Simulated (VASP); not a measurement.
# CaHN (I4mm) in VASP: a series of runs, part 2 of 2

VASP 6.6.1. The steps go on from the part before.

### 3 Single point, r2SCAN (strain along c alone, the other axes held: +3.0 %, then relaxed in part)

File POSCAR:

```
CaHN
1.0
    3.5222187378      0.0000000000      0.0000000000
    0.0000000000      3.5222187378      0.0000000000
    0.0000000000      0.0000000000      5.8277467016
Ca H N
2 2 2
Direct
    0.0000000000      0.0000000000      0.0563098370
    0.5000000000      0.5000000000      0.5563098370
    0.5000000000      0.5000000000      0.1354617135
    0.0000000000      0.0000000000      0.6354617135
    0.0000000000      0.0000000000      0.4582294494
    0.5000000000      0.5000000000      0.9582294494
```

File INCAR.step1:

```
SYSTEM = CaHN
  PREC = Accurate
  ENCUT = 520
  ISMEAR = 0
  SIGMA = 0.02
  LREAL = .False.
  LASPH = .True.
  NELM = 60
  NBANDS = 25
  GGA = PE
  ALGO = Normal
  EDIFF = 1E-4
  LWAVE = .True.
  LCHARG = .False.
```

File INCAR.step2:

```
SYSTEM = CaHN
  PREC = Accurate
  ENCUT = 520
  EDIFF = 1E-6
  ISMEAR = 0
  SIGMA = 0.02
  LREAL = .False.
  LASPH = .True.
  NELM = 60
  ALGO = Normal
  ISIF = 2
  LWAVE = .False.
  LCHARG = .False.
  METAGGA = R2SCAN
  LMIXTAU = .True.
  NBANDS = 25
  ISTART = 1
```

File KPOINTS:

```
Automatic mesh
0
Gamma
  6 6 4
  0 0 0
```

Potentials or basis: VASP PAW PBE potentials, release 64 (Ca_sv, H, N).

Launch:

```console
cat potpaw_PBE.64/Ca_sv/POTCAR potpaw_PBE.64/H/POTCAR potpaw_PBE.64/N/POTCAR > POTCAR
cp INCAR.step1 INCAR
mpirun -np 1 vasp_std > vasp.out
cp INCAR.step2 INCAR
mpirun -np 1 vasp_std > vasp.out
```

OUTCAR:

```text
SYSTEM = CaHN
   PREC = Accurate
   ENCUT = 520
   EDIFF = 1E-6
   ISMEAR = 0
   LREAL = .False.
   LASPH = .True.
   NELM = 60
   ISIF = 2
   METAGGA = R2SCAN
   ISTART = 1

 ion  position               nearest neighbor table
   1  0.000  0.000  0.056-   5 2.34
   2  0.500  0.500  0.556-   6 2.34
   3  0.500  0.500  0.135-   6 1.03
   4  0.000  0.000  0.635-   5 1.03
   5  0.000  0.000  0.458-   4 1.03   1 2.34
   6  0.500  0.500  0.958-   3 1.03   2 2.34
[... 895 lines left out ...]
  --------------------------------------------------------------------------------------
  -------------------------------------------------------------------------------------
  Total       -0.1271449     -0.1271449     -1.6978308      0.0000000      0.0000000      0.0000000
  in kB       -2.8175803     -2.8175803    -37.6245818      0.0000000      0.0000000      0.0000000
  external PRESSURE =     -14.4199141 kB  Pullay stress =       0.0000000 kB

 VOLUME and BASIS-vectors are now :
 -----------------------------------------------------------------------------
  energy-cutoff  :      520.00
  volume of cell :       72.30
      direct lattice vectors                 reciprocal lattice vectors
     3.522218738  0.000000000  0.000000000     0.283911953  0.000000000  0.000000000
     0.000000000  3.522218738  0.000000000     0.000000000  0.283911953  0.000000000
     0.000000000  0.000000000  5.827746702     0.000000000  0.000000000  0.171592907

 POSITION                                       TOTAL-FORCE (eV/Angst)
 -----------------------------------------------------------------------------------
      0.00000      0.00000      0.32816         0.000000     -0.000000     -0.036762
      1.76111      1.76111      3.24203         0.000000      0.000000     -0.036762
      1.76111      1.76111      0.78944         0.000000     -0.000000      0.090903
      0.00000      0.00000      3.70331        -0.000000     -0.000000      0.090903
      0.00000      0.00000      2.67045         0.000000      0.000000     -0.054141
      1.76111      1.76111      5.58432        -0.000000     -0.000000     -0.054141
 -----------------------------------------------------------------------------------
    total drift:                                0.000000      0.000000      0.012334

  FREE ENERGIE OF THE ION-ELECTRON SYSTEM (eV)
  ---------------------------------------------------
  free  energy   TOTEN  =       -44.5727231421 eV

  energy  without entropy=      -44.5727231421  energy(sigma->0) =      -44.57272314
```

OUTCAR.step1:

```text
SYSTEM = CaHN
   PREC = Accurate
   ENCUT = 520
   ISMEAR = 0
   LREAL = .False.
   LASPH = .True.
   NELM = 60
[... 925 lines left out ...]
      0.00000      0.00000      3.70331         0.000000     -0.000000      0.265450
      0.00000      0.00000      2.67045        -0.000000      0.000000     -0.278252
      1.76111      1.76111      5.58432        -0.000000     -0.000000     -0.278252
 -----------------------------------------------------------------------------------
    total drift:                                0.000000      0.000000     -0.005244

  FREE ENERGIE OF THE ION-ELECTRON SYSTEM (eV)
  ---------------------------------------------------
  free  energy   TOTEN  =       -31.7177327360 eV

  energy  without entropy=      -31.7177327360  energy(sigma->0) =      -31.71773274
```

OSZICAR.step1:

```text
N       E                     dE             d eps       ncg     rms          rms(c)
DAV:   1     0.277083826140E+03    0.27708E+03   -0.15091E+04  1500   0.124E+03
DAV:   2    -0.135625606281E+02   -0.29065E+03   -0.27499E+03  1660   0.360E+02
DAV:   3    -0.359796772601E+02   -0.22417E+02   -0.22194E+02  2497   0.904E+01
DAV:   4    -0.368382349900E+02   -0.85856E+00   -0.85661E+00  2052   0.155E+01
DAV:   5    -0.368555639036E+02   -0.17329E-01   -0.17326E-01  2278   0.210E+00    0.134E+01
DAV:   6    -0.317506489779E+02    0.51049E+01   -0.22002E+01  2025   0.221E+01    0.538E+00
DAV:   7    -0.317619854779E+02   -0.11337E-01   -0.19635E+00  1983   0.749E+00    0.345E+00
DAV:   8    -0.317421306881E+02    0.19855E-01   -0.47357E-01  1879   0.396E+00    0.109E+00
DAV:   9    -0.317155319381E+02    0.26599E-01   -0.11224E-01  1964   0.159E+00    0.402E-01
DAV:  10    -0.317175207900E+02   -0.19889E-02   -0.89499E-03  2057   0.506E-01    0.106E-01
DAV:  11    -0.317178260780E+02   -0.30529E-03   -0.40060E-03  1803   0.266E-01    0.907E-02
DAV:  12    -0.317177327360E+02    0.93342E-04   -0.47851E-04  1635   0.130E-01
   1 F= -.31717733E+02 E0= -.31717733E+02  d E =-.386972E-31
```

It took 2.5 min on 1 thread of Intel Xeon Platinum 8259CL at 2.50GHz (Skylake/Cascade Lake), shared host; peak memory 0.22 GiB.

Results:

```
Free energy            : -44.5727 eV
Pressure               : -1.4 GPa
Largest force          : 0.091 eV/Å
Band gap on the k mesh : 2.52 eV
```

Forces on the atoms (eV/Å):
```
Ca   0.000  0.000 -0.037
Ca   0.000  0.000 -0.037
H    0.000  0.000  0.091
H    0.000  0.000  0.091
N    0.000  0.000 -0.054
N    0.000  0.000 -0.054
```

Caveat: the cell differs from its parent crystal (strain along c alone, the other axes held: +3.0 %, then relaxed in part); the PAW data sets were made with another functional, which shifts forces and pressure a little.

### 4 Single point, r2SCAN (strain along c alone, the other axes held: +4.5 %, then relaxed in part)

File POSCAR:

```
CaHN
1.0
    3.5222187378      0.0000000000      0.0000000000
    0.0000000000      3.5222187378      0.0000000000
    0.0000000000      0.0000000000      5.9126167992
Ca H N
2 2 2
Direct
    0.0000000000      0.0000000000      0.0580733214
    0.5000000000      0.5000000000      0.5580733214
    0.5000000000      0.5000000000      0.1334572896
    0.0000000000      0.0000000000      0.6334572896
    0.0000000000      0.0000000000      0.4584703889
    0.5000000000      0.5000000000      0.9584703889
```

File INCAR.step1:

```
SYSTEM = CaHN
  ALGO = Normal
  EDIFF = 1E-4
  ENCUT = 520
  GGA = PE
  ISMEAR = 0
  LASPH = .TRUE.
  LCHARG = .FALSE.
  LREAL = .FALSE.
  LWAVE = .TRUE.
  NBANDS = 25
  NELM = 60
  PREC = Accurate
  SIGMA = 0.02
```

File INCAR.step2:

```
SYSTEM = CaHN
  ALGO = Normal
  EDIFF = 1E-6
  ENCUT = 520
  ISIF = 2
  ISMEAR = 0
  ISTART = 1
  LASPH = .TRUE.
  LCHARG = .FALSE.
  LMIXTAU = .TRUE.
  LREAL = .FALSE.
  LWAVE = .FALSE.
  METAGGA = R2SCAN
  NBANDS = 25
  NELM = 60
  PREC = Accurate
  SIGMA = 0.02
```

File KPOINTS:

```
k-points
0
G
  6 6 4
  0 0 0
```

Potentials or basis: VASP PAW PBE potentials, release 64 (Ca_sv, H, N).

Launch:

```console
cat potpaw_PBE.64/Ca_sv/POTCAR potpaw_PBE.64/H/POTCAR potpaw_PBE.64/N/POTCAR > POTCAR
cp INCAR.step1 INCAR
mpirun -np 1 vasp_std > vasp.out
cp INCAR.step2 INCAR
mpirun -np 1 vasp_std > vasp.out
```

OUTCAR:

```text
SYSTEM = CaHN
   EDIFF = 1E-6
   ENCUT = 520
   ISIF = 2
   ISMEAR = 0
   ISTART = 1
   LASPH = .TRUE.
   LREAL = .FALSE.
   METAGGA = R2SCAN
   NELM = 60
   PREC = Accurate

 ion  position               nearest neighbor table
   1  0.000  0.000  0.058-   5 2.37
   2  0.500  0.500  0.558-   6 2.37
   3  0.500  0.500  0.133-   6 1.03
   4  0.000  0.000  0.633-   5 1.03
   5  0.000  0.000  0.458-   4 1.03   1 2.37
   6  0.500  0.500  0.958-   3 1.03   2 2.37

  LATTYP: Found a simple tetragonal cell.
 ALAT       =     3.5222187378
 C/A-ratio  =     1.6786625816

  Lattice vectors:

 A1 = (   3.5222187378,   0.0000000000,   0.0000000000)
 A2 = (   0.0000000000,   3.5222187378,   0.0000000000)
 A3 = (   0.0000000000,   0.0000000000,   5.9126167992)

Analysis of symmetry for initial positions (statically):
=====================================================================
 Subroutine PRICEL returns following result:

  LATTYP: Found a body centered tetragonal cell.
 ALAT       =     3.5222187378
 C/A-ratio  =     1.6786625816

  Lattice vectors:

 A1 = (   1.7611093689,  -1.7611093689,  -2.9563083996)
 A2 = (  -1.7611093689,   1.7611093689,  -2.9563083996)
 A3 = (   1.7611093689,   1.7611093689,   2.9563083996)

   2 primitive cells build up your supercell.

 Routine SETGRP: Setting up the symmetry group for a
 simple tetragonal supercell.

 Subroutine GETGRP returns: Found  8 space group operations
 (whereof  8 operations were pure point group operations)
 out of a pool of 16 trial point group operations.

The static configuration has the point symmetry C_4v.

Analysis of symmetry for dynamics (positions and initial velocities):
[... 133 lines left out ...]
   TEBEG  =    0.0;   TEEND  =   0.0 temperature during run
   PSTRESS=    0.0 pullay stress
   NELECT =      32.0000    total number of electrons
   NUPDOWN=      -1.0000    fix difference up-down
   EMIN   =  10.00;   EMAX   =-10.00  energy-range for DOS
   EFERMI =   0.00;   METHOD = LEGACY
   ISMEAR =     0;   SIGMA  =   0.02  broadening in eV -4-tet -1-fermi 0-gaus
   EFERMI_NEDOS =   21; number of points for ismear=-14 and -15
   IALGO  =     38    algorithm
   IMIX   =      4    mixing-type and parameters
     AMIX     =   0.40;   BMIX     =  1.00
     AMIX_MAG =   1.60;   BMIX_MAG =  1.00
  volume/ion in A,a.u.               =      12.23        82.50
  Fermi-wavevector in a.u.,A,eV,Ry     =   1.241616  2.346314 20.974888  1.541611
  Thomas-Fermi vector in A             =   2.376006
   LORBIT       =      0    0 simple, 1 ext, 2 COOP (PROOUT), +10 PAW based schemes
   METAGGA = R2SCAN    functional components
   LHFCALC =     F    Hartree Fock is set to
   AEXX    =    0.0000 exact exchange contribution
   IVDW    =     0    specifies the selected vdW correction
   LEPSILON=     F    determine dielectric tensor
   LRPA    =     F    only Hartree local field effects (RPA)
 non-spin polarized calculation
 Gauss-broadening in eV      SIGMA  =   0.02
  energy-cutoff  :      520.00
  volume of cell :       73.35
 maximum number of plane-waves:      2013
 NGX is ok and might be reduce to    28
   NGX = 13   NGY = 13   NGZ = 21

 number of electron      32.0000000 magnetization

 Free energy of the ion-electron system (eV)
  ---------------------------------------------------
  ext. energy  EPLUGINS =         0.00000000
  ---------------------------------------------------
  free energy    TOTEN  =       -44.53919715 eV

  energy without entropy =      -44.53919715  energy(sigma->0) =      -44.53919715

 E-fermi :   2.4404     XC(G=0): -10.1826

 val. band max:        2.2968910744   @ k =   0.0000   0.0000   0.0000
 cond. band min:       4.7133099402   @ k =   0.0000   0.0000   0.0000
 fundamental gap:      2.4164188659
 Fermi energy:         2.4404462914

 k-point     1 :       0.0000    0.0000    0.0000
  band No.  band energies     occupation
      1     -38.4412      2.00000
      2     -38.4136      2.00000
      3     -18.8494      2.00000
      4     -18.5781      2.00000
      5     -18.5050      2.00000
      6     -18.5050      2.00000
[... 661 lines left out ...]
     24       9.7265      0.00000
     25      10.7758      0.00000

 [... further k-points ...]
[... 5 lines left out ...]
  --------------------------------------------------------------------------------------
  -------------------------------------------------------------------------------------
  Total       -0.2773526     -0.2773526     -2.6573308      0.0000000      0.0000000      0.0000000
  in kB       -6.0580169     -6.0580169    -58.0421942      0.0000000      0.0000000      0.0000000
  external PRESSURE =     -23.3860760 kB  Pullay stress =       0.0000000 kB

 VOLUME and BASIS-vectors are now :
 -----------------------------------------------------------------------------
  energy-cutoff  :      520.00
  volume of cell :       73.35
      direct lattice vectors                 reciprocal lattice vectors
     3.522218738  0.000000000  0.000000000     0.283911953  0.000000000  0.000000000
     0.000000000  3.522218738  0.000000000     0.000000000  0.283911953  0.000000000
     0.000000000  0.000000000  5.912616799     0.000000000  0.000000000  0.169129851

 POSITION                                       TOTAL-FORCE (eV/Angst)
 -----------------------------------------------------------------------------------
      0.00000      0.00000      0.34337        -0.000000     -0.000000     -0.030556
      1.76111      1.76111      3.29967        -0.000000     -0.000000     -0.030556
      1.76111      1.76111      0.78908        -0.000000      0.000000      0.090994
      0.00000      0.00000      3.74539        -0.000000      0.000000      0.090994
      0.00000      0.00000      2.71076         0.000000     -0.000000     -0.060437
      1.76111      1.76111      5.66707         0.000000     -0.000000     -0.060437
 -----------------------------------------------------------------------------------
    total drift:                                0.000000      0.000000      0.013803

  FREE ENERGIE OF THE ION-ELECTRON SYSTEM (eV)
  ---------------------------------------------------
  free  energy   TOTEN  =       -44.5391971478 eV

  energy  without entropy=      -44.5391971478  energy(sigma->0) =      -44.53919715
```

OUTCAR.step1:

```text
SYSTEM = CaHN
   EDIFF = 1E-4
   ENCUT = 520
   GGA = PE
   ISMEAR = 0
   LASPH = .TRUE.
   LREAL = .FALSE.
   NELM = 60
[... 924 lines left out ...]
      0.00000      0.00000      3.74539        -0.000000     -0.000000      0.263963
      0.00000      0.00000      2.71076         0.000000      0.000000     -0.275548
      1.76111      1.76111      5.66707         0.000000     -0.000000     -0.275548
 -----------------------------------------------------------------------------------
    total drift:                                0.000000      0.000000     -0.006348

  FREE ENERGIE OF THE ION-ELECTRON SYSTEM (eV)
  ---------------------------------------------------
  free  energy   TOTEN  =       -31.6934461126 eV

  energy  without entropy=      -31.6934461126  energy(sigma->0) =      -31.69344611
```

It took 2.4 min on 1 thread of Intel Xeon Platinum 8259CL at 2.50GHz (Skylake/Cascade Lake), shared host; peak memory 0.22 GiB.

Results:

- Free energy: -44.5392 eV
- Pressure: -2.3 GPa
- Largest force: 0.091 eV/Å
- Band gap on the k mesh: 2.42 eV

Forces on the atoms (eV/Å):
```
Ca   0.000  0.000 -0.031
Ca   0.000  0.000 -0.031
H    0.000  0.000  0.091
H    0.000  0.000  0.091
N    0.000  0.000 -0.060
N    0.000  0.000 -0.060
```

Levels at points of the mesh, in eV from the valence-band top:
```
           k point  band 14  band 15  band 16  band 17  band 18  band 19
(0.00, 0.00, 0.00)    -0.09     0.00     0.00     2.42     3.32     4.67
(0.50, 0.00, 0.00)    -2.24    -0.74    -0.74     3.66     3.66     5.96
(0.50, 0.50, 0.00)    -1.53    -1.15    -1.15     3.89     3.89     4.82
(0.00, 0.00, 0.50)    -0.07    -0.07    -0.07     3.91     3.91     4.59
(0.50, 0.00, 0.50)    -2.02    -0.77    -0.77     4.46     4.46     6.12
(0.50, 0.50, 0.50)    -1.38    -1.38    -1.38     5.35     5.35     5.35
```

Caveat: the cell differs from its parent crystal (strain along c alone, the other axes held: +4.5 %, then relaxed in part); the PAW data sets were made with another functional, which shifts forces and pressure a little.

### 5 Single point, r2SCAN

This run uses another cell than the first one, of 12.23 Å³/atom, 1.030 times its volume.

POSCAR is that of step 4.

File INCAR.step1:

```
ALGO = Normal
EDIFF = 1E-4
ENCUT = 520
GGA = PE
ISMEAR = 0
LASPH = T
LCHARG = F
LREAL = F
LWAVE = T
NBANDS = 25
NELM = 80
PREC = Accurate
SIGMA = 0.02
```

File INCAR.step2:

```
ALGO = Normal
EDIFF = 1E-7
ENCUT = 520
ISIF = 2
ISMEAR = 0
ISTART = 1
LASPH = T
LCHARG = T
LELF = T
LMIXTAU = T
LREAL = F
LVHAR = T
LWAVE = F
METAGGA = R2SCAN
NBANDS = 25
NELM = 80
PREC = Accurate
SIGMA = 0.02
```

File KPOINTS:

```
k-points
0
Gamma
  6 6 4
```

Launch:

```console
cat potpaw_PBE.64/Ca_sv/POTCAR potpaw_PBE.64/H/POTCAR potpaw_PBE.64/N/POTCAR > POTCAR
cp INCAR.step1 INCAR
mpirun -np 1 vasp_std > vasp.out
cp INCAR.step2 INCAR
mpirun -np 1 vasp_std > vasp.out
```

It took 3.1 min on 1 thread of Intel Xeon Platinum 8259CL at 2.50GHz (Skylake/Cascade Lake), shared host; peak memory 0.22 GiB.

Results (log left out):

| Property | Result |
| --- | --- |
| Free energy | -44.5392 eV |
| Pressure | -2.3 GPa |
| Largest force | 0.091 eV/Å |
| Band gap on the k mesh | 2.42 eV |

Forces on the atoms (eV/Å):
```
Ca   0.000  0.000 -0.031
Ca   0.000  0.000 -0.031
H    0.000  0.000  0.091
H    0.000  0.000  0.091
N    0.000  0.000 -0.060
N    0.000  0.000 -0.060
```

Stress tensor (GPa, compression positive):
```
-0.60  0.00  0.00
 0.00 -0.60  0.00
 0.00  0.00 -5.79
```

Levels at points of the mesh, in eV from the valence-band top:
| k point | band 12 | band 13 | band 14 | band 15 | band 16 | band 17 | band 18 | band 19 | band 20 | band 21 |
| --- | --- | --- | --- | --- | --- | --- | --- | --- | --- | --- |
| (0.00, 0.00, 0.00) | -3.90 | -0.09 | -0.09 | 0.00 | 0.00 | 2.42 | 3.32 | 4.67 | 5.08 | 6.10 |
| (0.50, 0.00, 0.00) | -4.47 | -2.24 | -2.24 | -0.74 | -0.74 | 3.66 | 3.66 | 5.96 | 5.96 | 6.58 |
| (0.50, 0.50, 0.00) | -4.08 | -1.53 | -1.53 | -1.15 | -1.15 | 3.89 | 3.89 | 4.82 | 4.82 | 7.05 |
| (0.00, 0.00, 0.50) | -4.90 | -0.07 | -0.07 | -0.07 | -0.07 | 3.91 | 3.91 | 4.59 | 4.59 | 6.98 |
| (0.50, 0.00, 0.50) | -4.92 | -2.02 | -2.02 | -0.77 | -0.77 | 4.46 | 4.46 | 6.12 | 6.12 | 7.06 |
| (0.50, 0.50, 0.50) | -4.41 | -1.38 | -1.38 | -1.38 | -1.38 | 5.35 | 5.35 | 5.35 | 5.35 | 6.25 |

Caveat: the PAW data sets were made with another functional, which shifts forces and pressure a little. r2SCAN opens gaps a little over a GGA but as a rule still falls short of measured ones.

### 6 Overview

```tsv
cell	gap on the mesh (eV)	pressure (GPa)	largest force (eV/Å)
a = 3.522, b = 3.522, c = 5.743 Å, 6 atoms	2.64	-0.4	0.09
a = 3.522, b = 3.522, c = 5.828 Å, 6 atoms	2.52	-1.4	0.09
a = 3.522, b = 3.522, c = 5.913 Å, 6 atoms	2.42	-2.3	0.09
```

Alike in all rows: task single point; level r2SCAN; potentials or basis VASP PAW PBE potentials, release 64 (Ca_sv, H, N); no spin polarisation; k mesh 6 × 6 × 4; cutoff (eV) 520; smearing gaussian 0.02 eV.

Caveats: the PAW data sets were made with another functional, which shifts forces and pressure a little.

Absolute energies hang on the potentials; compare differences alone.
